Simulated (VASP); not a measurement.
# Settings for TiNi: energy along a vibration (SMASS = -2)

TiNi, Pm-3m (no. 221), atoms displaced along the mode, 2 atoms in the cell. PBEsol, energy along a line of displacements; PAW potentials Ni, Ti_sv (PBE set). VASP 6.6.1.

Wanted: harmonic frequency within 1 %.

Space group without the displacement: Pm-3m (no. 221); Mode: optical mode at Gamma along x; Step along the mode (Å): 0.02.

POSCAR:
```
TiNi
1.0
    2.9880661300      0.0000000000      0.0000000000
    0.0000000000      2.9880661300      0.0000000000
    0.0000000000      0.0000000000      2.9880661300
Ni Ti
1 1
Direct
   -0.0120265248      0.0000000000      0.0000000000
    0.5147466444      0.5000000000      0.5000000000

    0.0089840128   0.0000000000   0.0000000000
   -0.0110159872   0.0000000000   0.0000000000
```

The series start from k mesh: 7 × 7 × 7; Cutoff (eV): 360; Step along the mode (Å): 0.02; Precision and projection: Accurate, reciprocal space. Each series keeps the choices made before it, and each single choice may use up half of a tolerance.

## k mesh

| k mesh | Harmonic frequency (THz) | Time (s) |
|---|---|---|
| 3 × 3 × 3 | 5.923 | 35 |
| 4 × 4 × 4 | 5.571 | 62 |
| 5 × 5 × 5 | 5.43 | 96 |
| 7 × 7 × 7 | 6.309 | 245 |
| 8 × 8 × 8 | 5.987 | 295 |
| 10 × 10 × 10 | 6.047 | 688 |
| 13 × 13 × 13 (reference) | 6.138 | 1147 |

Chosen: 13 × 13 × 13; the next looser run is off by more than half of the tolerance, so convergence isn't shown beyond this value.

## Cutoff (eV)

| Cutoff (eV) | Harmonic frequency (THz) | Time (s) |
|---|---|---|
| 200 | 1.046 | 418 |
| 240 | 6.18 | 718 |
| 280 | 6.176 | 750 |
| 320 | 6.146 | 1135 |
| 360 | 6.138 | 1147 |
| 420 (reference) | 6.185 | 1639 |

Chosen: 420; the next looser run is off by more than half of the tolerance, so convergence isn't shown beyond this value.

A joint check of all choices isn't shown.

## The input

INCAR:
```
GGA      = PS             # functional
PREC     = Accurate       # precision mode
ENCUT    = 420            # plane-wave cutoff, eV
EDIFF    = 1E-7           # SCF threshold, eV
ALGO     = Normal         # electronic algorithm
LREAL    = F              # projectors in reciprocal space
LASPH    = T              # aspherical terms in the spheres
ISMEAR   = 1              # smearing method
SIGMA    = 0.15           # smearing width, eV
ISYM     = 0            
LWAVE    = F              # write WAVECAR
LCHARG   = F              # write CHGCAR
IBRION   = 0              # ionic algorithm
SMASS    = -2           
POTIM    = 1              # step
NSW      = 9              # ionic steps
NELMIN   = 4            
IWAVPR   = 11           
KPAR     = 2            
ISPIN    = 2              # spin polarisation
MAGMOM   = 1 1            # initial moments
```

KPOINTS:
```
Automatic mesh
0
Gamma
  13 13 13
  0 0 0
```

Commands:
```
cat potpaw_PBE.64/Ni/POTCAR potpaw_PBE.64/Ti_sv/POTCAR > POTCAR
mpirun -np 2 vasp_std > vasp.out
```

The chosen input took VASP 6.6.1 1639 s on 2 cores (AMD EPYC 7R43 (Zen 3)), a shared host.

## An input that fails: POTIM multiplies the typed steps tenfold

It runs to its end, but against the unchanged starting input it is off by 950 % in the harmonic frequency.

Changes against the starting input:
```
- POTIM = 1
+ POTIM = 10
```
